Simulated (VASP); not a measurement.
# SrCuO3 (Pm-3m) in VASP: a series of runs

The runs below take SrCuO3 through single point, with r2SCAN.

Program: VASP 6.6.1. These are calculated values, not measurements. Logs are shortened: lines on timing, memory, paths and dates and some standing lists are left out, and cuts for length are marked.

## (1) The cell of the first run

Symmetry: Pm-3m, No. 221, cubic system. The conventional cell has a = 3.838 Å, b = 3.838 Å, c = 3.838 Å, α = 90.00°, β = 90.00°, γ = 90.00°. Sr (site symmetry m-3m) has 12 O at 2.71 Å and 8 Cu at 3.32 Å within 3.6 Å. Cu (site symmetry m-3m) has 6 O at 1.92 Å within 2.5 Å. O (site symmetry 4/mmm) has 2 Cu at 1.92 Å within 2.5 Å.

## (2) Single point, r2SCAN

POSCAR reads:

```
SrCuO3
1.0
    3.8384000000      0.0000000000      0.0000000000
    0.0000000000      3.8384000000      0.0000000000
    0.0000000000      0.0000000000      3.8384000000
Sr Cu O
1 1 3
Direct
    0.5000000000      0.5000000000      0.5000000000
    0.0000000000      0.0000000000      0.0000000000
    0.5000000000      0.0000000000      0.0000000000
    0.0000000000      0.5000000000      0.0000000000
    0.0000000000      0.0000000000      0.5000000000
```

INCAR.step1 reads:

```
ALGO     = Normal         # electronic algorithm
EDIFF    = 1E-4           # SCF threshold, eV
ENCUT    = 520            # plane-wave cutoff, eV
GGA      = PE             # functional
ISMEAR   = -1             # smearing method
LASPH    = True           # aspherical terms in the spheres
LCHARG   = False          # write CHGCAR
LREAL    = False          # projectors in reciprocal space
LWAVE    = True           # write WAVECAR
NBANDS   = 28             # bands
NELM     = 60             # most SCF steps
PREC     = Accurate       # precision mode
SIGMA    = 0.1            # smearing width, eV
```

INCAR.step2 reads:

```
ALGO     = Normal         # electronic algorithm
EDIFF    = 1E-7           # SCF threshold, eV
ENCUT    = 520            # plane-wave cutoff, eV
ISIF     = 2              # what is computed and relaxed
ISMEAR   = -1             # smearing method
ISTART   = 1            
LASPH    = True           # aspherical terms in the spheres
LCHARG   = False          # write CHGCAR
LMIXTAU  = True         
LREAL    = False          # projectors in reciprocal space
LWAVE    = False          # write WAVECAR
METAGGA  = R2SCAN         # meta-GGA
NBANDS   = 28             # bands
NELM     = 60             # most SCF steps
PREC     = Accurate       # precision mode
SIGMA    = 0.1            # smearing width, eV
```

KPOINTS reads:

```
k-points
0
Gamma
  3 3 3
```

Potentials or basis: VASP PAW PBE potentials, release 64 (Sr_sv, Cu, O).

Run with:

```console
cat potpaw_PBE.64/Sr_sv/POTCAR potpaw_PBE.64/Cu/POTCAR potpaw_PBE.64/O/POTCAR > POTCAR
cp INCAR.step1 INCAR
mpirun -np 1 vasp_std > vasp.out
cp INCAR.step2 INCAR
mpirun -np 1 vasp_std > vasp.out
```

OUTCAR:

```text
EDIFF = 1E-7
   ENCUT = 520
   ISIF = 2
   ISMEAR = -1
   ISTART = 1
   LASPH = True
   LREAL = False
   METAGGA = R2SCAN
   NELM = 60
   PREC = Accurate

 ion  position               nearest neighbor table
   1  0.500  0.500  0.500-   3 2.71   4 2.71   5 2.71   3 2.71   4 2.71   3 2.71   5 2.71   3 2.71
                             4 2.71   5 2.71   4 2.71   5 2.71   2 3.32   2 3.32   2 3.32   2 3.32
   2  0.000  0.000  0.000-   3 1.92   4 1.92   5 1.92   5 1.92   4 1.92   3 1.92   1 3.32   1 3.32
                             1 3.32   1 3.32   1 3.32   1 3.32   1 3.32   1 3.32
   3  0.500  0.000  0.000-   2 1.92   2 1.92   1 2.71   1 2.71   1 2.71   1 2.71
   4  0.000  0.500  0.000-   2 1.92   2 1.92   1 2.71   1 2.71   1 2.71   1 2.71
   5  0.000  0.000  0.500-   2 1.92   2 1.92   1 2.71   1 2.71   1 2.71   1 2.71

  LATTYP: Found a simple cubic cell.
 ALAT       =     3.8384000000

  Lattice vectors:

 A1 = (   3.8384000000,   0.0000000000,   0.0000000000)
 A2 = (   0.0000000000,   3.8384000000,   0.0000000000)
 A3 = (   0.0000000000,   0.0000000000,   3.8384000000)

Analysis of symmetry for initial positions (statically):
=====================================================================
 Subroutine PRICEL returns:
 Original cell was already a primitive cell.

 Routine SETGRP: Setting up the symmetry group for a
 simple cubic supercell.

 Subroutine GETGRP returns: Found 48 space group operations
[... 9 lines left out ...]

 Routine SETGRP: Setting up the symmetry group for a
 simple cubic supercell.

 Subroutine GETGRP returns: Found 48 space group operations
[... 11 lines left out ...]
                                     Primitive cell

  volume of cell :      56.5524

  direct lattice vectors                    reciprocal lattice vectors
     3.838400000  0.000000000  0.000000000     0.260525219  0.000000000  0.000000000
     0.000000000  3.838400000  0.000000000     0.000000000  0.260525219  0.000000000
     0.000000000  0.000000000  3.838400000     0.000000000  0.000000000  0.260525219

  length of vectors
     3.838400000  3.838400000  3.838400000     0.260525219  0.260525219  0.260525219

  position of ions in fractional coordinates (direct lattice)
     0.500000000  0.500000000  0.500000000
     0.000000000  0.000000000  0.000000000
     0.500000000  0.000000000  0.000000000
     0.000000000  0.500000000  0.000000000
     0.000000000  0.000000000  0.500000000

  ion indices of the primitive-cell ions
   primitive index   ion index
                 1           1
                 2           2
[... 53 lines left out ...]
   NELM   =     60;   NELMIN=  2; NELMDL=  0     # of ELM steps
   EDIFF  = 0.1E-06   stopping-criterion for ELM
   LREAL  =      F    real-space projection
   EDIFFG = 0.1E-05   stopping-criterion for IOM
   NSW    =      0    number of steps for IOM
   IBRION =     -1    ionic relax: 0-MD 1-quasi-New 2-CG
   NFREE  =      0    steps in history (QN), initial steepest desc. (CG)
   ISIF   =      2    stress and relaxation
   ISYM   =      2    0-nonsym 1-usesym 2-fastsym
   POTIM  = 0.5000    time-step for ionic-motion
   TEBEG  =    0.0;   TEEND  =   0.0 temperature during run
   PSTRESS=    0.0 pullay stress
   NELECT =      39.0000    total number of electrons
   NUPDOWN=      -1.0000    fix difference up-down
   EMIN   =  10.00;   EMAX   =-10.00  energy-range for DOS
   EFERMI =   0.00;   METHOD = LEGACY
   ISMEAR =    -1;   SIGMA  =   0.10  broadening in eV -4-tet -1-fermi 0-gaus
   EFERMI_NEDOS =   21; number of points for ismear=-14 and -15
   IALGO  =     38    algorithm
   IMIX   =      4    mixing-type and parameters
     AMIX     =   0.40;   BMIX     =  1.00
     AMIX_MAG =   1.60;   BMIX_MAG =  1.00
  volume/ion in A,a.u.               =      11.31        76.33
  Fermi-wavevector in a.u.,A,eV,Ry     =   1.446370  2.733243 28.463208  2.091987
  Thomas-Fermi vector in A             =   2.564446
   LORBIT       =      0    0 simple, 1 ext, 2 COOP (PROOUT), +10 PAW based schemes
   METAGGA = R2SCAN    functional components
   LHFCALC =     F    Hartree Fock is set to
   AEXX    =    0.0000 exact exchange contribution
   IVDW    =     0    specifies the selected vdW correction
   LEPSILON=     F    determine dielectric tensor
   LRPA    =     F    only Hartree local field effects (RPA)
 non-spin polarized calculation
  energy-cutoff  :      520.00
  volume of cell :       56.55
 maximum number of plane-waves:      1532
 NGX is ok and might be reduce to    30
   NGX = 15   NGY = 15   NGZ = 15

 number of electron      38.9999996 magnetization

 Free energy of the ion-electron system (eV)
  ---------------------------------------------------
  ext. energy  EPLUGINS =         0.00000000
  ---------------------------------------------------
  free energy    TOTEN  =       -51.64599984 eV

  energy without entropy =      -51.50730890  energy(sigma->0) =      -51.57665437

 E-fermi :   2.6619     XC(G=0): -12.1000

 val. band max:        2.6559286984   @ k =   0.3333   0.3333   0.3333
 cond. band min:       2.8675416649   @ k =   0.3333   0.0000   0.0000
 fundamental gap:      0.2116129665
 Fermi energy:         2.6619048535

 k-point     1 :       0.0000    0.0000    0.0000
  band No.  band energies     occupation
      1     -30.2890      2.00000
      2     -16.0868      2.00000
      3     -14.4430      2.00000
      4     -14.4430      2.00000
      5     -11.6805      2.00000
      6     -11.6805      2.00000
[... 113 lines left out ...]
     27      16.0248      0.00000
     28      16.4424      0.00000

------------------------ aborting loop because EDIFF is reached ----------------------------------------

  FORCE on cell =-STRESS in cart. coord.  units (eV):
  Direction    XX          YY          ZZ          XY          YZ          ZX
  --------------------------------------------------------------------------------------
  -------------------------------------------------------------------------------------
  Total        0.0269695      0.0269695      0.0269695     -0.0000000     -0.0000000      0.0000000
  in kB        0.7640692      0.7640692      0.7640692     -0.0000000     -0.0000000      0.0000000
  external PRESSURE =       0.7640692 kB  Pullay stress =       0.0000000 kB

 VOLUME and BASIS-vectors are now :
 -----------------------------------------------------------------------------
  energy-cutoff  :      520.00
  volume of cell :       56.55
      direct lattice vectors                 reciprocal lattice vectors
     3.838400000  0.000000000  0.000000000     0.260525219  0.000000000  0.000000000
     0.000000000  3.838400000  0.000000000     0.000000000  0.260525219  0.000000000
     0.000000000  0.000000000  3.838400000     0.000000000  0.000000000  0.260525219

 POSITION                                       TOTAL-FORCE (eV/Angst)
 -----------------------------------------------------------------------------------
      1.91920      1.91920      1.91920         0.000000      0.000000      0.000000
      0.00000      0.00000      0.00000         0.000000      0.000000      0.000000
      1.91920      0.00000      0.00000         0.000000      0.000000      0.000000
      0.00000      1.91920      0.00000         0.000000      0.000000      0.000000
      0.00000      0.00000      1.91920         0.000000      0.000000      0.000000
 -----------------------------------------------------------------------------------
    total drift:                               -0.000000     -0.000000      0.000000

  FREE ENERGIE OF THE ION-ELECTRON SYSTEM (eV)
  ---------------------------------------------------
  free  energy   TOTEN  =       -51.6459998396 eV

  energy  without entropy=      -51.5073088951  energy(sigma->0) =      -51.57665437
```

Wall time 42 s (1 thread of AMD EPYC 7R13 (Zen 3), shared host); peak memory 0.14 GiB.

What came out:

```yaml
Free_energy: -51.6460 eV
Pressure: 0.1 GPa
Band_gap_on_the_k_mesh: zero (an odd number of electrons rules out a gap without spin polarisation)
```

Caveat: the k points lie up to 0.55 Å⁻¹ apart, too coarse for converged energies and pressures of a metal; the PAW data sets were made with another functional, which shifts forces and pressure a little; an odd number of electrons without spin polarisation forces a metal; a magnetic or distorted state may lie lower; semilocal functionals often make such compounds metallic where correlation or magnetic order opens a gap, which also shifts bond lengths. With open d or f shells a metallic result of r2SCAN can be an artefact of self-interaction; +U or a hybrid may open a gap.

## (3) Single point, r2SCAN

POSCAR is that of step 2.

INCAR.step1 reads:

```
PREC = Accurate
ENCUT = 520
ISMEAR = -1
SIGMA = 0.1
LREAL = F
LASPH = T
NELM = 80
NBANDS = 28
GGA = PE
ALGO = Normal
EDIFF = 1E-4
LWAVE = T
LCHARG = F
```

INCAR.step2 reads:

```
PREC = Accurate
ENCUT = 520
EDIFF = 1E-6
ISMEAR = -1
SIGMA = 0.1
LREAL = F
LASPH = T
NELM = 80
ALGO = Normal
ISIF = 2
LWAVE = F
LCHARG = T
METAGGA = R2SCAN
LMIXTAU = T
LELF = T
LVHAR = T
NBANDS = 28
ISTART = 1
```

KPOINTS reads:

```
Automatic mesh
0
Gamma
  6 6 6
```

Potentials or basis: VASP PAW PBE potentials, release 64 (Sr_sv, Cu, O).

Run with:

```console
cat potpaw_PBE.64/Sr_sv/POTCAR potpaw_PBE.64/Cu/POTCAR potpaw_PBE.64/O/POTCAR > POTCAR
cp INCAR.step1 INCAR
mpirun -np 1 vasp_std > vasp.out
cp INCAR.step2 INCAR
mpirun -np 1 vasp_std > vasp.out
```

Run time: 2.9 min. Hardware: 1 thread of AMD EPYC 7R13 (Zen 3), shared host; peak memory 0.16 GiB.

The run converged. Its results:

| Item | Value |
| --- | --- |
| Free energy | -51.5198 eV |
| Pressure | 0.2 GPa |
| Band gap on the k mesh | zero (an odd number of electrons rules out a gap without spin polarisation) |

Levels at points of the mesh, in eV from the Fermi level:
| k point | band 17 | band 18 | band 19 | band 20 | band 21 | band 22 |
| --- | --- | --- | --- | --- | --- | --- |
| (0.00, 0.00, 0.00) | -1.09 | -1.09 | -0.38 | -0.38 | -0.38 | 6.64 |
| (0.50, 0.00, 0.00) | -0.91 | -0.91 | -0.55 | -0.55 | 0.11 | 8.56 |
| (0.50, 0.50, 0.00) | -1.37 | -0.92 | -0.92 | 0.01 | 2.42 | 9.40 |
| (0.50, 0.50, 0.50) | 0.10 | 0.10 | 0.10 | 2.43 | 2.43 | 8.31 |

Caveat: the PAW data sets were made with another functional, which shifts forces and pressure a little; an odd number of electrons without spin polarisation forces a metal; a magnetic or distorted state may lie lower; semilocal functionals often make such compounds metallic where correlation or magnetic order opens a gap, which also shifts bond lengths. With open d or f shells a metallic result of r2SCAN can be an artefact of self-interaction; +U or a hybrid may open a gap.

## (4) Single point, r2SCAN

POSCAR is that of step 3.

INCAR.step1 reads:

```
SYSTEM = SrCuO3
PREC = Accurate ; ENCUT = 520
ISMEAR = -1 ; SIGMA = 0.1
LREAL = .False. ; LASPH = .True.
NELM = 60 ; NBANDS = 28
GGA = PE ; ALGO = Normal
EDIFF = 1E-4 ; LWAVE = .True.
LCHARG = .False.
```

INCAR.step2 reads:

```
SYSTEM = SrCuO3
PREC = Accurate ; ENCUT = 520
EDIFF = 1E-7 ; ISMEAR = -1
SIGMA = 0.1 ; LREAL = .False.
LASPH = .True. ; NELM = 60
ALGO = Normal ; ISIF = 2
LWAVE = .False. ; LCHARG = .False.
METAGGA = R2SCAN ; LMIXTAU = .True.
NBANDS = 28 ; ISTART = 1
```

KPOINTS reads:

```
regular mesh
0
Gamma
  6 6 6
  0 0 0
```

Potentials or basis: VASP PAW PBE potentials, release 64 (Sr_sv, Cu, O).

Run with:

```console
cat potpaw_PBE.64/Sr_sv/POTCAR potpaw_PBE.64/Cu/POTCAR potpaw_PBE.64/O/POTCAR > POTCAR
cp INCAR.step1 INCAR
mpirun -np 1 vasp_std > vasp.out
cp INCAR.step2 INCAR
mpirun -np 1 vasp_std > vasp.out
```

OUTCAR:

```text
SYSTEM = SrCuO3
   PREC = Accurate
   ENCUT = 520
   EDIFF = 1E-7
   ISMEAR = -1
   LREAL = .False.
   LASPH = .True.
   NELM = 60
   ISIF = 2
   METAGGA = R2SCAN
   ISTART = 1

 ion  position               nearest neighbor table
   1  0.500  0.500  0.500-   3 2.71   4 2.71   5 2.71   3 2.71   4 2.71   3 2.71   5 2.71   3 2.71
                             4 2.71   5 2.71   4 2.71   5 2.71   2 3.32   2 3.32   2 3.32   2 3.32
   2  0.000  0.000  0.000-   3 1.92   4 1.92   5 1.92   5 1.92   4 1.92   3 1.92   1 3.32   1 3.32
                             1 3.32   1 3.32   1 3.32   1 3.32   1 3.32   1 3.32
[... 820 lines left out ...]
  -------------------------------------------------------------------------------------
  Total        0.0560357      0.0560357      0.0560357      0.0000000      0.0000000      0.0000000
  in kB        1.5875392      1.5875392      1.5875392      0.0000000      0.0000000      0.0000000
  external PRESSURE =       1.5875392 kB  Pullay stress =       0.0000000 kB

 VOLUME and BASIS-vectors are now :
 -----------------------------------------------------------------------------
  energy-cutoff  :      520.00
  volume of cell :       56.55
      direct lattice vectors                 reciprocal lattice vectors
     3.838400000  0.000000000  0.000000000     0.260525219  0.000000000  0.000000000
     0.000000000  3.838400000  0.000000000     0.000000000  0.260525219  0.000000000
     0.000000000  0.000000000  3.838400000     0.000000000  0.000000000  0.260525219

 POSITION                                       TOTAL-FORCE (eV/Angst)
 -----------------------------------------------------------------------------------
      1.91920      1.91920      1.91920         0.000000      0.000000      0.000000
      0.00000      0.00000      0.00000         0.000000      0.000000      0.000000
      1.91920      0.00000      0.00000         0.000000      0.000000      0.000000
      0.00000      1.91920      0.00000         0.000000      0.000000      0.000000
      0.00000      0.00000      1.91920         0.000000      0.000000      0.000000
 -----------------------------------------------------------------------------------
    total drift:                               -0.000000     -0.000000      0.000000

  FREE ENERGIE OF THE ION-ELECTRON SYSTEM (eV)
  ---------------------------------------------------
  free  energy   TOTEN  =       -51.5198482572 eV

  energy  without entropy=      -51.4125167452  energy(sigma->0) =      -51.46618250
```

OUTCAR.step1:

```text
SYSTEM = SrCuO3
   PREC = Accurate
   ENCUT = 520
   ISMEAR = -1
   LREAL = .False.
   LASPH = .True.
[... 847 lines left out ...]
      1.91920      0.00000      0.00000         0.000000      0.000000      0.000000
      0.00000      1.91920      0.00000         0.000000      0.000000      0.000000
      0.00000      0.00000      1.91920         0.000000      0.000000      0.000000
 -----------------------------------------------------------------------------------
    total drift:                               -0.000000     -0.000000      0.000000

  FREE ENERGIE OF THE ION-ELECTRON SYSTEM (eV)
  ---------------------------------------------------
  free  energy   TOTEN  =       -26.8255247150 eV

  energy  without entropy=      -26.6967800313  energy(sigma->0) =      -26.76115237
```

Wall time 3.3 min (1 thread of AMD EPYC 7R13 (Zen 3), shared host); peak memory 0.15 GiB.

Results:

- Free energy: -51.5198 eV
- Pressure: 0.2 GPa
- Band gap on the k mesh: zero (an odd number of electrons rules out a gap without spin polarisation)

Levels at points of the mesh, in eV from the Fermi level:
```
           k point  band 15  band 16  band 17  band 18  band 19  band 20  band 21  band 22  band 23  band 24
(0.00, 0.00, 0.00)    -2.45    -1.09    -1.09    -1.09    -0.38    -0.38    -0.38     6.64     6.64     7.64
(0.50, 0.00, 0.00)    -2.40    -1.86    -0.91    -0.91    -0.55    -0.55     0.11     8.56     8.89     9.58
(0.50, 0.50, 0.00)    -1.49    -1.49    -1.37    -0.92    -0.92     0.01     2.42     9.40     9.53    10.98
(0.50, 0.50, 0.50)    -1.02    -1.02     0.10     0.10     0.10     2.43     2.43     8.31     8.31     8.31
```

Caveat: the PAW data sets were made with another functional, which shifts forces and pressure a little; an odd number of electrons without spin polarisation forces a metal; a magnetic or distorted state may lie lower; semilocal functionals often make such compounds metallic where correlation or magnetic order opens a gap, which also shifts bond lengths. With open d or f shells a metallic result of r2SCAN can be an artefact of self-interaction; +U or a hybrid may open a gap.
